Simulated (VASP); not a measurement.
# CuAu3: the relaxed cell at several levels

Which functional gives the lattice of CuAu3 as experiment finds it, and is a dearer one worth its cost? The levels: PBEsol, LDA, PBE, r2SCAN and PBEsol + D3(BJ). The start is a cell from a database of measured crystal structures.

Calculated with VASP 6.6.1; PBEsol; plane waves and PAW (Cu, Au), in the first sound run; inputs show where later runs differ.

Most raw output is cut from this account.

### 1. The starting structure

Before any relaxation, the start is as follows. The structure is cubic, space group Pm-3m (No. 221). The conventional cell has a = 3.980 Å, b = 3.980 Å, c = 3.980 Å, α = 90.00°, β = 90.00°, γ = 90.00°. Nearest to Cu lie 12 Au at 2.81 Å. Nearest to Au lie 4 Cu at 2.81 Å and 8 Au at 2.81 Å. Farther neighbours are not listed.

As a file:

```xyz
4
Lattice="3.9800 0.0000 0.0000 0.0000 3.9800 0.0000 0.0000 0.0000 3.9800" Properties=species:S:1:pos:R:3 pbc="T T T"
Cu    0.0000    0.0000    0.0000
Au    0.0000    1.9900    1.9900
Au    1.9900    0.0000    1.9900
Au    1.9900    1.9900    0.0000
```

### 2. Relaxation with PBEsol

Properties are meant for the cell that this level of theory prefers, so cell and atoms are relaxed first (ISIF = 3) until forces and stress are small; EDIFFG sets the threshold. PBEsol restores the gradient expansion of exchange and is tuned for the cells of solids.

The input, INCAR:

```
SYSTEM = CuAu3
PREC = Accurate
ENCUT = 520
EDIFF = 1E-06
NELM = 100
ISMEAR = -1
SIGMA = 0.05
LREAL = .FALSE.
ALGO = Normal
GGA = PS
NBANDS = 28
LASPH = .TRUE.
LORBIT = 11
LWAVE = .FALSE.
LCHARG = .FALSE.
KPAR = 2
IBRION = 2
NSW = 60
ISIF = 3
EDIFFG = -0.01
```

The input, POSCAR:

```
CuAu3
1.0
    3.9800000000      0.0000000000      0.0000000000
    0.0000000000      3.9800000000      0.0000000000
    0.0000000000      0.0000000000      3.9800000000
Cu Au
1 3
Direct
    0.0000000000      0.0000000000      0.0000000000
    0.0000000000      0.5000000000      0.5000000000
    0.5000000000      0.0000000000      0.5000000000
    0.5000000000      0.5000000000      0.0000000000
```

The input, KPOINTS:

```
Automatic mesh
0
Gamma
5 5 5
0 0 0
```

Potentials, in the order of the species: Cu and Au (PBE family, release 64).

Launch:

```bash
> mpirun -np 2 vasp_std
```

It took 38 s on 2 MPI ranks of Intel Xeon Platinum 8488C (Sapphire Rapids), shared host; peak memory 0.33 GiB; 64 s of CPU time.

The k-mesh is coarse for a metal. The PAW data sets were made with PBE, which is usual practice but a small mismatch for other functionals. The run keeps the 48 symmetry operations of its start, so it cannot find a distortion of lower symmetry.

Step by step:

```csv
step,energy less that of the first step (eV),largest force (eV/Å),pressure (GPa),volume (Å³)
1,0.0000,0.0000,-0.65,63.04
2,0.0004,0.0000,0.87,62.46
3,-0.0005,0.0000,0.00,62.79
```

```csv
"conventional cell, symmetrised",before,after,change
a (Å),3.980,3.975,-0.1 %
b (Å),3.980,3.975,-0.1 %
c (Å),3.980,3.975,-0.1 %
volume (Å³/atom),15.76,15.70,-0.4 %
```

The relaxed structure:

```xyz
4
Lattice="3.9746 0.0000 0.0000 0.0000 3.9746 0.0000 0.0000 0.0000 3.9746" Properties=species:S:1:pos:R:3 pbc="T T T"
Cu    0.0000    0.0000    0.0000
Au    0.0000    1.9873    1.9873
Au    1.9873    0.0000    1.9873
Au    1.9873    1.9873    0.0000
```

This step gave:

| Item | Value |
| --- | --- |
| electrons | 44 |
| bands | 28 |
| irreducible k-points | 10 |
| symmetry operations | 48 |
| free energy (TOTEN) | -16.07 eV |
| energy at zero smearing | -16.06 eV |
| Fermi energy | 9.074 eV |
| pressure | 9.96e-4 GPa |
| metallic | yes |
| SCF cycles over all ionic steps | 29 |

It ends with forces that vanish by symmetry and a pressure of 0.00 GPa. The volume lies -0.4 % from that of the database's start, which holds the thermal and zero-point expansion of its experiment. The conventional cell has a = 3.975 Å.

### 3. Relaxation with LDA

This step: LDA; plane waves and PAW (Cu, Au) (VASP 6.6.1).

LDA, the lowest rung, knows the local density alone.

Changes to INCAR since step 2:

```diff
@@ -9,3 +9,3 @@
 ALGO = Normal
-GGA = PS
+GGA = CA
 NBANDS = 28
```

POSCAR is that of step 2.

KPOINTS is that of step 2.

Launch:

```bash
> mpirun -np 2 vasp_std
```

Wall time 35 s (2 MPI ranks); peak memory 0.3 GiB; 60 s of CPU time.

The PAW data sets were made with PBE, though LDA sets exist; this is a small mismatch.

The steps of the relaxation:

```csv
step,energy less that of the first step (eV),largest force (eV/Å),pressure (GPa),volume (Å³)
1,0.0000,0.0000,-4.52,63.04
2,0.0300,0.0000,7.75,59.08
3,-0.0241,0.0000,-0.18,61.41
4,-0.0241,0.0000,0.05,61.36
```

```csv
"conventional cell, symmetrised",before,after,change
a (Å),3.980,3.944,-0.9 %
b (Å),3.980,3.944,-0.9 %
c (Å),3.980,3.944,-0.9 %
volume (Å³/atom),15.76,15.34,-2.7 %
```

Final coordinates:

```cif
data_structure
_symmetry_space_group_name_H-M 'P 1'
_symmetry_Int_Tables_number 1
_cell_length_a 3.9441
_cell_length_b 3.9441
_cell_length_c 3.9441
_cell_angle_alpha 90.000
_cell_angle_beta 90.000
_cell_angle_gamma 90.000
_cell_volume 61.36
loop_
_atom_site_label
_atom_site_type_symbol
_atom_site_fract_x
_atom_site_fract_y
_atom_site_fract_z
_atom_site_occupancy
Cu1 Cu 0.00000 0.00000 0.00000 1
Au2 Au 0.00000 0.50000 0.50000 1
Au3 Au 0.50000 0.00000 0.50000 1
Au4 Au 0.50000 0.50000 0.00000 1
```

Numbers from this step:

- free energy (TOTEN): -18.14 eV
- energy at zero smearing: -18.12 eV
- Fermi energy: 9.328 eV
- pressure: 0.04722 GPa
- SCF cycles over all ionic steps: 40

It ends at 15.34 Å³/atom, -2.7 % from the start, with 0.05 GPa left. The conventional cell has a = 3.944 Å.

### 4. Relaxation with PBE

This step: PBE; plane waves and PAW (Cu, Au) (VASP 6.6.1).

PBE, the usual starting point, adds the gradient of the density.

Changes to INCAR since step 3:

```diff
@@ -9,3 +9,3 @@
 ALGO = Normal
-GGA = CA
+GGA = PE
 NBANDS = 28
```

POSCAR is that of step 3.

KPOINTS is that of step 3.

Launch:

```bash
> mpirun -np 2 vasp_std
```

Wall time 54 s (2 MPI ranks); peak memory 0.34 GiB; 96 s of CPU time.

Step by step:

```csv
step,energy less that of the first step (eV),largest force (eV/Å),pressure (GPa),volume (Å³)
1,0.0000,0.0000,8.15,63.04
2,0.0061,0.0000,-6.65,70.65
3,-0.0837,0.0000,-0.15,66.59
4,-0.0837,0.0000,0.08,66.52
```

```csv
"conventional cell, symmetrised",before,after,change
a (Å),3.980,4.052,+1.8 %
b (Å),3.980,4.052,+1.8 %
c (Å),3.980,4.052,+1.8 %
volume (Å³/atom),15.76,16.63,+5.5 %
```

Final coordinates:

```cif
data_structure
_symmetry_space_group_name_H-M 'P 1'
_symmetry_Int_Tables_number 1
_cell_length_a 4.0518
_cell_length_b 4.0518
_cell_length_c 4.0518
_cell_angle_alpha 90.000
_cell_angle_beta 90.000
_cell_angle_gamma 90.000
_cell_volume 66.52
loop_
_atom_site_label
_atom_site_type_symbol
_atom_site_fract_x
_atom_site_fract_y
_atom_site_fract_z
_atom_site_occupancy
Cu1 Cu 0.00000 0.00000 0.00000 1
Au2 Au 0.00000 0.50000 0.50000 1
Au3 Au 0.50000 0.00000 0.50000 1
Au4 Au 0.50000 0.50000 0.00000 1
```

It ends at 16.63 Å³/atom, +5.5 % from the start, with 0.08 GPa left. The conventional cell has a = 4.052 Å.

### 5. Relaxation with r2SCAN

This step: r2SCAN; plane waves and PAW (Cu, Au) (VASP 6.6.1).

r2SCAN adds the kinetic-energy density, costs more than a GGA and is run with LASPH.

Changes to INCAR since step 4:

```diff
@@ -9,5 +9,5 @@
 ALGO = Normal
-GGA = PE
+METAGGA = R2SCAN
+LASPH = .TRUE.
 NBANDS = 28
-LASPH = .TRUE.
 LORBIT = 11
```

POSCAR is that of step 4.

KPOINTS is that of step 4.

Launch:

```bash
> mpirun -np 2 vasp_std
```

Elapsed: 2.3 min, on 2 MPI ranks; peak memory 0.34 GiB; 4.4 min of CPU time.

Step by step:

```csv
step,energy less that of the first step (eV),largest force (eV/Å),pressure (GPa),volume (Å³)
1,0.0000,0.0000,4.73,63.04
2,0.0092,0.0000,-4.82,67.39
3,-0.0278,0.0000,-0.07,65.01
```

```csv
"conventional cell, symmetrised",before,after,change
a (Å),3.980,4.021,+1.0 %
b (Å),3.980,4.021,+1.0 %
c (Å),3.980,4.021,+1.0 %
volume (Å³/atom),15.76,16.25,+3.1 %
```

The relaxed structure:

```
Cu Au
1.0
     4.02094    0.00000    0.00000
     0.00000    4.02094    0.00000
     0.00000    0.00000    4.02094
Cu Au
1 3
Direct
  0.00000 0.00000 0.00000
  0.00000 0.50000 0.50000
  0.50000 0.00000 0.50000
  0.50000 0.50000 0.00000
```

It ends at 16.25 Å³/atom, +3.1 % from the start, with -0.07 GPa left. The conventional cell has a = 4.021 Å.

### 6. Relaxation with PBEsol + D3(BJ)

This step: PBEsol with D3(BJ); plane waves and PAW (Cu, Au) (VASP 6.6.1).

A dispersion term adds the long-range attraction that semilocal functionals lack. D3 with Becke-Johnson damping keeps a finite attraction at short range.

Changes to INCAR since step 5:

```diff
@@ -9,5 +9,6 @@
 ALGO = Normal
-METAGGA = R2SCAN
+GGA = PS
+IVDW = 12
+NBANDS = 28
 LASPH = .TRUE.
-NBANDS = 28
 LORBIT = 11
```

POSCAR is that of step 5.

KPOINTS is that of step 5.

Launch:

```bash
> mpirun -np 2 vasp_std
```

Elapsed: 58 s, on 2 MPI ranks; peak memory 0.37 GiB; 1.7 min of CPU time.

Dispersion corrections of this kind ignore metallic screening and tend to overbind metals.

It ends at 15.14 Å³/atom, -4.0 % from the start, with -0.07 GPa left. The conventional cell has a = 3.927 Å. Against plain PBEsol, the dispersion term moves a by -1.2 %.

### 7. The cells as a table

This step: relaxed cells at several levels; plane waves and PAW (VASP 6.6.1).

Derived from the runs above.

Lengths are those of the conventional cell; cost is the wall time of each run, as given at its step, times its ranks, without the set-up around it. Results by level, by row:

```csv
level,volume (Å³/atom),change from the start (%),a (Å),cost (core minutes)
PBEsol,15.7,-0.4,3.975,1.27
LDA,15.34,-2.7,3.944,1.17
PBE,16.63,5.5,4.052,1.8
r2SCAN,16.25,3.1,4.021,4.57
PBEsol + D3(BJ),15.14,-4,3.927,1.93
```

### 8. What came out

```yaml
volume_pbesol: 15.70 Å³/atom
volume_lda: 15.34 Å³/atom
volume_pbe: 16.63 Å³/atom
volume_r2scan: 16.25 Å³/atom
volume_pbesol_d3_bj: 15.14 Å³/atom
```

**Reading.** For CuAu3 the levels give volumes between 15.14 Å³/atom (PBEsol + D3(BJ)) and 16.63 Å³/atom (PBE), a spread of 9.9 %, while the cost of the finished runs spans a factor of 3.9. Against the volume of the start, a cell from experiment, PBEsol comes nearest (-0.4 %) and PBE lies farthest (+5.5 %); thermal expansion is in that cell alone. Within 2 % of it: PBEsol. The costs hold the number of ionic steps as well as the price of the functional. Adding D3(BJ) to PBEsol changes the volume by -3.6 % (a by -1.2 %). Pairwise corrections of the D and TS kind ignore the screening in a metal, so they may overbind here. Within 0.02 Å all end in space group Pm-3m; the runs can't lower the symmetry of the start. The k-sampling is coarse for a metal, so the Fermi level, pressures and the shape of the cell carry errors. Spin-orbit coupling is left out. Each is a single relaxation on the plane waves of the start cell, so larger changes of volume carry a basis-set error that was not tested here. Zero-point and thermal expansion are not included.

[Lines on the potential files, build, host, timing and source positions are cut from VASP's logs without a mark.]

[Logs are printed without paths, hosts, clocks, repeated set-up lines and the standing remarks that a program may print on its own settings, such as how far it seeks lower states.]

[Hosts, paths, dates, database ids (printed as entryN), source tags and the programs' standing remarks are cut or masked in the printed files.]

[A measured line is paired with the nearest computed mode of its activity, which favours agreement.]

[In band tables of VASP the shares of atoms and orbitals are scaled to a sum of 1 inside the atoms' spheres.]
